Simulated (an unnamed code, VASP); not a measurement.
# CdSe: VASP beside the unnamed code

Aim: how closely do two programs agree when they are given the same cell, functional and k mesh?

Program: the unnamed code. Level of theory: plane waves, with VASP 6.6.1 beside it; band structure at HSE06. Results are calculated unless marked as measured.

### 1. Set-up

Symmetry: F-43m, No. 216, cubic system. Conventional cell: a = 6.141 Å, b = 6.141 Å, c = 6.141 Å, α = 90.00°, β = 90.00°, γ = 90.00°. Nearest to Cd lie 4 Se at 2.66 Å. Nearest to Se lie 4 Cd at 2.66 Å. Farther neighbours and most contacts between anions are not listed.

### 2. The unnamed code: band structure, HSE06

The unnamed code runs on its default PAW (the set named soft_2) files.

The same path points are solved in both programs, so levels can be compared one by one.

input.yaml reads:

```yaml
crystal:
  lattice:
    - [0.0, 3.0702711986, 3.0702711986]
    - [3.0702711986, 0.0, 3.0702711986]
    - [3.0702711986, 3.0702711986, 0.0]
  atoms:
    - { symbol: Cd, position: [0.0, 0.0, 0.0] }
    - { symbol: Se, position: [0.75, 0.75, 0.75] }
hamiltonian:
  xc: { exchange: pbe, correlation: pbe, exx: { coeff: 0.25, omega: 0.2 } }
  pseudopotentials: { kind: paw }
kpoints:
  mp_grid: { grid: [4, 4, 4] }
  band_path:
    path:
      - [0.0, 0.0, 0.0]
      - [0.5, 0.0, 0.5]
      - [0.5, 0.2, 0.7]
      - [0.4, 0.35, 0.75]
      - [0.15, 0.15, 0.3]
      - [0.2, 0.2, 0.2]
      - [0.55, 0.4, 0.55]
      - [0.6, 0.25, 0.65]
      - [0.5, 0.25, 0.75]
      - [0.5, 0.5, 0.5]
      - [0.375, 0.375, 0.75]
      - [0.5, 0.0, 0.5]
    npoints: 1
scf:
  occupations: { method: gaussian, width: 0.02 }
  n_extra_bands: 7
output:
  forces: true
  stress: true
  eigenvalues: true
```

On the command line:

```sh
$ dft run input.yaml --threads 4 --pin off --max-ram 9216MiB --backend cpu --events-out ev --progress --plain --runs-dir out
```

Numbers of over 12 decimals in the logs are rounded to 6 here.

What it wrote:

```text
Warning: output.stress: scf.convergence.dr2_threshold = 1e-7 eV (the SCF's general default) is looser than the 2e-10 eV advised for a printed stress (1e-10 eV for each atom of the cell: 2). What an SCF threshold leaves in a stress goes as its square root, and in the free energy as the threshold itself, and one threshold admits the most on a small cell: [figures from the program's tests cut] Set scf.convergence.dr2_threshold to 2e-10 eV or tighter. The threshold is an SCF's pass mark: one that does not reach it within its budget of iterations ends unconverged, or closes short of it on a stop that the run arms, and scf.convergence.dr2_threshold's page says what that costs each kind of run
Warning: output.stress: scf.exx.energy_threshold = 1e-6 eV is looser than the 2e-8 eV advised for a stress under a hybrid functional (1e-8 eV for each atom of the cell: 2). Every SCF of the exchange loop can meet its threshold on dr2 while the loop round them stops early: no threshold on dr2 bounds what that leaves in the stress. Set scf.exx.energy_threshold to 2e-8 eV or tighter. The threshold is the loop's pass mark: a loop that does not reach it within its budget of cycles ends unconverged, and scf.exx.energy_threshold's page has the law
scf.n_extra_bands = 7 over 18 filled bands (N_el = 36.0): the run solves 25 bands
Engine: dft, aarch64-unknown-linux-gnu
Pseudopotentials: kind: paw
Pseudopotential: Cd, paw, valence charge 20, recommended cutoff 420 eV (normal), Cd.paw
Pseudopotential: Se, paw, valence charge 16, recommended cutoff 420 eV (normal), Se.paw
Functional definition: unnamed
  parameter a_1 = 0.25
  parameter omega_1 = 0.2/angstrom
  exchange = pbe_x + (-a_1)*pbe_x_sr(omega_1) + a_1*exact_x_sr(omega_1)
  correlation = pbe_c
Crystal: 2 atoms, lattice volume = 57.884 Å³
Basis set: ecut = 420 eV, 1139 PW (Γ), exchange–correlation on 60×60×60 points (8 copies of the dense FFT grid, shifted against one another)
Bands: 25, of which v1, the nominal top of the filled ones, is band 18 counted from 1 (17 counted from 0)
Symmetry: 24 space group operations
Space group: F-43m (ITA 216), of the structure as read, at distance tolerance 3.9e-5 Å
k-points: 8 of 64 (time reversal used)
Non-local potential: Cd, projectors of the file, l = 0: 3, l = 1: 2, l = 2: 2, l = 3: 1
Non-local potential: Se, projectors of the file, l = 0: 2, l = 1: 2, l = 2: 3, l = 3: 1
PAW form: soft (Blöchl's): semilocal exchange-correlation on the pseudo side does not see the compensation charge
PAW frozen core: Cd, regenerated for the run's functional, and the local potential with it (the file was generated under x = pbe(κ = 0.804, μ = 0.219515), c = pbe(β = 0.066725))
PAW frozen core: Se, regenerated for the run's functional, and the local potential with it (the file was generated under x = pbe(κ = 0.804, μ = 0.219515), c = pbe(β = 0.066725))
PAW one-centre angular grid: Cd, 590 points (default); XC on 64 Gauss nodes
PAW one-centre angular grid: Se, 590 points (default); XC on 64 Gauss nodes
Initial density: superposition of atomic densities (neutral atoms: chi_scale 0, normalization atom), corrected by the library's trained network
Initial wavefunctions: pseudopotential atomic-orbital guess
Functional: x = pbe(κ = 0.804, μ = 0.219515), c = pbe(β = 0.066725), warm-up for x = pbe(κ = 0.804, μ = 0.219515) + 0.25 (exact − pbe) at short range (hse, ω = 0.2 Å⁻¹), c = pbe(β = 0.066725)
SCF iter   1: F=—  HF=-13724.742390 eV  |F-HF|=—  |Δ(HF+E_count)|=         —  Δρ=8.39e-4  dr2=3.00e-4  ethr=1.77e-3  ⟨swp⟩=11.4  Hψ=896  notcnv=0
preconditioner: auto → none  [insulator: Δε(μ)=0.534 eV  Ē_g=14.349 eV  σ=0.020 eV  W_gap=1.00  n_scr=14 (ndim 8)  ℏωp=20.7 eV  f_vac=0.215  D(μ)=0.00/eV (n_scr^D=0)]
iter 2 solved again at ethr=4.24e-8 eV; its pass at ethr=8.33e-7 eV (dr2=1.53e-5 eV) is discarded
SCF iter   2: F=-13724.742500 eV  HF=-13724.742461 eV  |F-HF|=3.95e-5  |Δ(HF+E_count)|=   7.09e-5  Δρ=2.01e-4  dr2=1.53e-5  ethr=4.24e-8  ⟨swp⟩=2.5  Hψ=1035  notcnv=0  defer=5
SCF 1 stopped early in 2 iterations: F = -13724.742500 eV  dr2 = 1.53e-5
  greatest PAW one-centre occupation: 1.000 electrons in one spin orbital (limit 2), on the Cd atom at site 0 (counted from 0), in its partial waves of l = 0
Initial density: handed on by an earlier stage of this run
Initial wavefunctions: those handed on with the density
Functional: x = pbe(κ = 0.804, μ = 0.219515) + 0.25 (exact − pbe) at short range (hse, ω = 0.2 Å⁻¹), c = pbe(β = 0.066725)
Exchange kernel: α = 0.2500, screened, ω = 0.2000 Å⁻¹, Wigner–Seitz truncation, v(0) = 1115.2062 eV·Å³, q-mesh 4×4×4, nearest image of the exchange supercell L = 17.37 Å, pair-density grid 18×18×18, without the augmentation charges, whose exchange is taken in its separable form by FFT convolution over the k-point mesh (sized by the pseudopotential files, 24×24×24 at the most), smooth part of the exact exchange by density-matrix convolution
Frozen-core exchange: fock
SCF iter   1: F=—  HF=-13730.106955 eV  |F-HF|=—  |Δ(HF+E_count)|=         —  Δρ=6.31e-3  dr2=1.89e-2  ethr=4.24e-7  ⟨swp⟩=8.5  Hψ=939  notcnv=0
preconditioner: auto → none  [insulator: Δε(μ)=1.466 eV  Ē_g=16.402 eV  σ=0.020 eV  W_gap=1.00  n_scr=14 (ndim 8)  ℏωp=20.7 eV  f_vac=0.215  D(μ)=0.00/eV (n_scr^D=0)]
SCF iter   2: F=—  HF=-13730.097971 eV  |F-HF|=—  |Δ(HF+E_count)|=   8.98e-3  Δρ=2.39e-3  dr2=1.94e-3  ethr=4.24e-7  ⟨swp⟩=4.1  Hψ=671  notcnv=0
SCF iter   3: F=—  HF=-13730.106237 eV  |F-HF|=—  |Δ(HF+E_count)|=   8.27e-3  Δρ=1.55e-3  dr2=8.23e-4  ethr=4.24e-7  ⟨swp⟩=4.2  Hψ=657  notcnv=0
SCF iter   4: F=—  HF=-13730.106106 eV  |F-HF|=—  |Δ(HF+E_count)|=   1.31e-4  Δρ=5.25e-4  dr2=1.06e-4  ethr=4.24e-7  ⟨swp⟩=3.0  Hψ=463  notcnv=0
SCF iter   5: F=—  HF=-13730.106102 eV  |F-HF|=—  |Δ(HF+E_count)|=   3.91e-6  Δρ=3.03e-5  dr2=2.01e-5  ethr=2.06e-7  ⟨swp⟩=2.0  Hψ=344  notcnv=0
SCF iter   6: F=—  HF=-13730.106241 eV  |F-HF|=—  |Δ(HF+E_count)|=   1.38e-4  Δρ=1.37e-4  dr2=1.03e-5  ethr=2.00e-9  ⟨swp⟩=4.5  Hψ=679  notcnv=0  defer=2
SCF iter   7: F=-13730.106237 eV  HF=-13730.106237 eV  |F-HF|=1.27e-7  |Δ(HF+E_count)|=   3.44e-6  Δρ=1.74e-5  dr2=6.70e-7  ethr=2.00e-9  ⟨swp⟩=4.1  Hψ=501  notcnv=0
SCF 2 stopped early in 7 iterations: F = -13730.106237 eV  dr2 = 6.70e-7
  greatest PAW one-centre occupation: 1.001 electrons in one spin orbital (limit 2), on the Cd atom at site 0 (counted from 0), in its partial waves of l = 1
hybrid outer 1: dexx = +9.528e-3 eV, tail = 6.03e-5 eV
Exchange kernel: α = 0.2500, screened, ω = 0.2000 Å⁻¹, Wigner–Seitz truncation, v(0) = 1115.2062 eV·Å³, q-mesh 4×4×4, nearest image of the exchange supercell L = 17.37 Å, pair-density grid 18×18×18, without the augmentation charges, whose exchange is taken in its separable form by FFT convolution over the k-point mesh (sized by the pseudopotential files, 24×24×24 at the most), smooth part of the exact exchange by density-matrix convolution
Frozen-core exchange: fock
SCF iter   1: F=—  HF=-13730.106460 eV  |F-HF|=—  |Δ(HF+E_count)|=         —  Δρ=5.02e-5  dr2=4.80e-7  ethr=8.38e-7  ⟨swp⟩=6.0  Hψ=438  notcnv=0
preconditioner: auto → none  [insulator: Δε(μ)=1.510 eV  Ē_g=16.336 eV  σ=0.020 eV  W_gap=1.00  n_scr=14 (ndim 8)  ℏωp=20.7 eV  f_vac=0.216  D(μ)=0.00/eV (n_scr^D=0)]
SCF iter   2: F=—  HF=-13730.106460 eV  |F-HF|=—  |Δ(HF+E_count)|=   2.09e-7  Δρ=1.40e-5  dr2=5.96e-8  ethr=1.23e-9  ⟨swp⟩=4.0  Hψ=564  notcnv=0
SCF iter   3: F=—  HF=-13730.106460 eV  |F-HF|=—  |Δ(HF+E_count)|=   2.08e-7  Δρ=2.41e-6  dr2=1.82e-9  ethr=7.57e-11  ⟨swp⟩=4.6  Hψ=536  notcnv=0  defer=3
SCF iter   4: F=-13730.106460 eV  HF=-13730.106460 eV  |F-HF|=3.35e-10  |Δ(HF+E_count)|=   9.22e-9  Δρ=6.18e-7  dr2=1.39e-10  ethr=4.72e-12  ⟨swp⟩=4.4  Hψ=507  notcnv=0  defer=1
SCF 3 converged in 4 iterations: F = -13730.106460 eV  dr2 = 1.39e-10
  Residual-converged pass: ⟨swp⟩=2.0  Hψ=260  notcnv=0  max |occ|·‖R‖ = 2.3e-6 eV (tolerance 2.4e-6 eV)  dr2=1.39e-10  dr2_onsite=6.09e-10  max |Δocc| = 0.0e0
hybrid outer 2: dexx = +3.815e-7 eV, tail = 2.83e-8 eV, Δε = 2.82e-3 eV (about 9.59e-5 eV left of the loop's levels)
NSCF: frozen V_eff on 12 k-points
hybrid SCF converged: 2 outer / 11 inner (+2 warm-up), last move |dexx| = 3.82e-7 eV, tail = 2.83e-8 eV
Stability not checked: this state was not tested for a lower state beside it, because the functional holds exact exchange (a hybrid, or Hartree-Fock), whose exchange loop this test does not read (fock_operator; see scf.lower_state_search)
Free energy (F): -13730.106460 eV
Frozen-core exchange: fock
Harris-Foulkes:  -13730.106460 eV  (|F-HF|=3.35e-10)
Internal energy: -13730.106460 eV  (E = F + TS)
E sigma→0 (E₀):  -13730.106460 eV
Fermi energy:    7.253111 eV
--- Per-component energies (eV) ---
  E_band       = -1007.083480
  E_kinetic    = 623.720074
  E_local      = -6446.810353  (includes V_loc(G=0)·N_el)
  E_nonlocal   = -561.993003
  E_hartree    = 3065.066309
  E_xc         = -224.210157
  E_vxc        = -253.510989  (∫ρ·V_xc dr)
  E_exx        = -157.154820  (= α·E_x^exact, valence–valence)
  E_paw        = -5898.764332  (= ΣΔE_a)
  E_vpaw       = -184.312821  (= ΣTr[D̂ρ^β])
  E_aug_tail   = -0.000613  (compensation charges beyond the density's cutoff)
  E_ewald      = -4128.286353
  E_core_change = -1.673213  (= ΣΔE_core)
  E_smearing   = -0.000000  (= −TS)
  E_closure    = 0.000000  (closes the sum)
  Σ components = -13730.106460   (vs F -13730.106460, Δ=-1.82e-12)
--- Forces (eV/Å), atoms counted from 1 ---
  atom   1  Cd    -0.00000000     0.00000000    -0.00000000
  atom   2  Se     0.00000000    -0.00000000     0.00000000
  max |Σ_I F_I| component: 8.33e-17 eV/Å
--- Stress (GPa, compression-positive) ---
        0.232283      -0.000000      -0.000000
       -0.000000       0.232283       0.000000
       -0.000000       0.000000       0.232283
  P = ⅓ Tr σ = 0.2323 GPa (2.323 kbar)
--- Band table (eV; the first three rows and the last of 8) ---
  k-point 0: bands = [... 14 lower, -2.2694, 6.4977, 6.4977, 6.4977, 8.0082, 13.4836, 13.4836, 13.4836, ... 3 higher]
  k-point 1: bands = [... 14 lower, -2.2679, 3.8016, 6.0930, 6.0930, 9.7238, 13.4531, 14.0126, 14.0126, ... 3 higher]
  k-point 2: bands = [... 14 lower, -1.9517, 1.9969, 5.7396, 5.7396, 9.8534, 13.9710, 13.9710, 14.9171, ... 3 higher]
  k-point 7: bands = [... 14 lower, -1.7557, 2.4315, 4.1990, 4.2875, 12.6023, 12.6190, 14.0278, 15.0489, ... 3 higher]
```

It took 19 s on 4 threads of Arm Neoverse V2, shared host; peak memory 0.85 GiB.

### 3. VASP: band structure, HSE06

The same cell, functional, mesh and smearing now go to VASP, with its own data sets and cutoff.

Lines of VASP's logs that name or quote its potential files are left out.

INCAR reads:

```
SYSTEM = CdSe
PREC = Accurate
ENCUT = 400
EDIFF = 1E-06
NELM = 100
ISMEAR = 0
SIGMA = 0.02
LREAL = .FALSE.
ALGO = Normal
LHFCALC = .TRUE.
AEXX = 0.25
GGA = PE
HFSCREEN = 0.2
LASPH = .TRUE.
NBANDS = 15
PRECFOCK = Fast
LORBIT = 11
LWAVE = .FALSE.
LCHARG = .FALSE.
KPAR = 4
```

POSCAR reads:

```
CdSe
1.0
    0.0000000000      3.0702711986      3.0702711986
    3.0702711986      0.0000000000      3.0702711986
    3.0702711986      3.0702711986      0.0000000000
Cd Se
1 1
Direct
    0.0000000000      0.0000000000      0.0000000000
    0.7500000000      0.7500000000      0.7500000000
```

KPOINTS reads:

```
Automatic mesh
0
Gamma
4 4 4
0 0 0
```

KPOINTS_OPT reads:

```
Line mode
6
Line-mode
Reciprocal
  0.00000000   0.00000000   0.00000000 GAMMA
  0.50000000   0.00000000   0.50000000 X

  0.50000000   0.00000000   0.50000000 X
  0.50000000   0.25000000   0.75000000 W

  0.50000000   0.25000000   0.75000000 W
  0.37500000   0.37500000   0.75000000 K

  0.37500000   0.37500000   0.75000000 K
  0.00000000   0.00000000   0.00000000 GAMMA

  0.00000000   0.00000000   0.00000000 GAMMA
  0.50000000   0.50000000   0.50000000 L

  0.50000000   0.50000000   0.50000000 L
  0.62500000   0.25000000   0.62500000 U

  0.62500000   0.25000000   0.62500000 U
  0.50000000   0.25000000   0.75000000 W

  0.50000000   0.25000000   0.75000000 W
  0.50000000   0.50000000   0.50000000 L

  0.50000000   0.50000000   0.50000000 L
  0.37500000   0.37500000   0.75000000 K

  0.62500000   0.25000000   0.62500000 U
  0.50000000   0.00000000   0.50000000 X
```

The projector-augmented-wave data sets are Cd and Se (PBE family, release 64).

On the command line:

```sh
$ mpirun -np 4 vasp_std
```

What it wrote:

```text
[banner, memory and clock lines left out]
running    4 mpi-ranks, on    1 nodes
 distrk:  each k-point on    1 cores,    4 groups
 distr:  one band on    1 cores,    1 groups

 POSCAR found type information on POSCAR CdSe
 POSCAR found :  2 types and       2 ions
 LDA part: xc-table for (Slater+PW92), standard interpolation
 found WAVECAR, reading the header
 POSCAR, INCAR and KPOINTS ok, starting setup
 FFT: planning ... GRIDC
 FFT: planning ... GRID_SOFT
 FFT: planning ... GRID
 reading WAVECAR
 the WAVECAR file was read successfully
 initial charge from wavefunction
 entering main loop
       N       E                     dE             d eps       ncg     rms          rms(c)
DAV:   1    -0.682703825042E+01   -0.68270E+01   -0.44322E-01   240   0.632E+00    0.203E+00
DAV:   2    -0.683094256142E+01   -0.39043E-02   -0.34855E-02   261   0.230E+00    0.127E+00
DAV:   3    -0.682943693424E+01    0.15056E-02   -0.28380E-03   282   0.643E-01    0.770E-01
DAV:   4    -0.682906703017E+01    0.36990E-03   -0.38954E-04   268   0.196E-01    0.457E-01
DAV:   5    -0.682897362544E+01    0.93405E-04   -0.79490E-05   240   0.748E-02    0.266E-01
DAV:   6    -0.682894439459E+01    0.29231E-04   -0.14077E-05   261   0.329E-02    0.154E-01
DAV:   7    -0.682893405162E+01    0.10343E-04   -0.34994E-06   254   0.161E-02    0.883E-02
DAV:   8    -0.682893044716E+01    0.36045E-05   -0.16519E-06   254   0.100E-02    0.503E-02
DAV:   9    -0.682892956277E+01    0.88439E-06   -0.61836E-07   190   0.602E-03
   1 F= -.68289296E+01 E0= -.68289296E+01  d E =-.119402E-24
 Start KPOINTS_OPT (optional k-point list driver)
k-point batch [1-8\60]
       N       E                     dE             ncg
DAV:   1     0.171559971492E+02   -0.27740E+04      240
DAV:   2    -0.932336054362E+03   -0.94949E+03      275
DAV:   3    -0.980176222151E+03   -0.47840E+02      282
DAV:   4    -0.980707746678E+03   -0.53152E+00      324
DAV:   5    -0.980709961967E+03   -0.22153E-02      296
DAV:   6    -0.980709976942E+03   -0.14975E-04      303
DAV:   7    -0.980709977118E+03   -0.17609E-06      225
[...]
k-point batch [57-60\60]
       N       E                     dE             ncg
DAV:   1     0.208815969825E+04   -0.20234E+04      120
DAV:   2     0.161940855536E+04   -0.46875E+03      141
DAV:   3     0.159613720930E+04   -0.23271E+02      141
DAV:   4     0.159589968990E+04   -0.23752E+00      162
DAV:   5     0.159589848221E+04   -0.12077E-02      155
DAV:   6     0.159589847560E+04   -0.66070E-05      148
DAV:   7     0.159589847554E+04   -0.64937E-07      116
```

Hardware: 4 MPI ranks of Intel Xeon 6975P-C (Granite Rapids), shared host.

[end of part 1 of 2]

[Lines on the potential files, build, host, timing and source positions are cut from VASP's logs without a mark.]

[Logs are printed without paths, hosts, clocks, repeated set-up lines and the standing remarks that a program may print on its own settings, such as how far it seeks lower states.]

[Hosts, paths, dates, database ids (printed as entryN), source tags and the programs' standing remarks are cut or masked in the printed files.]
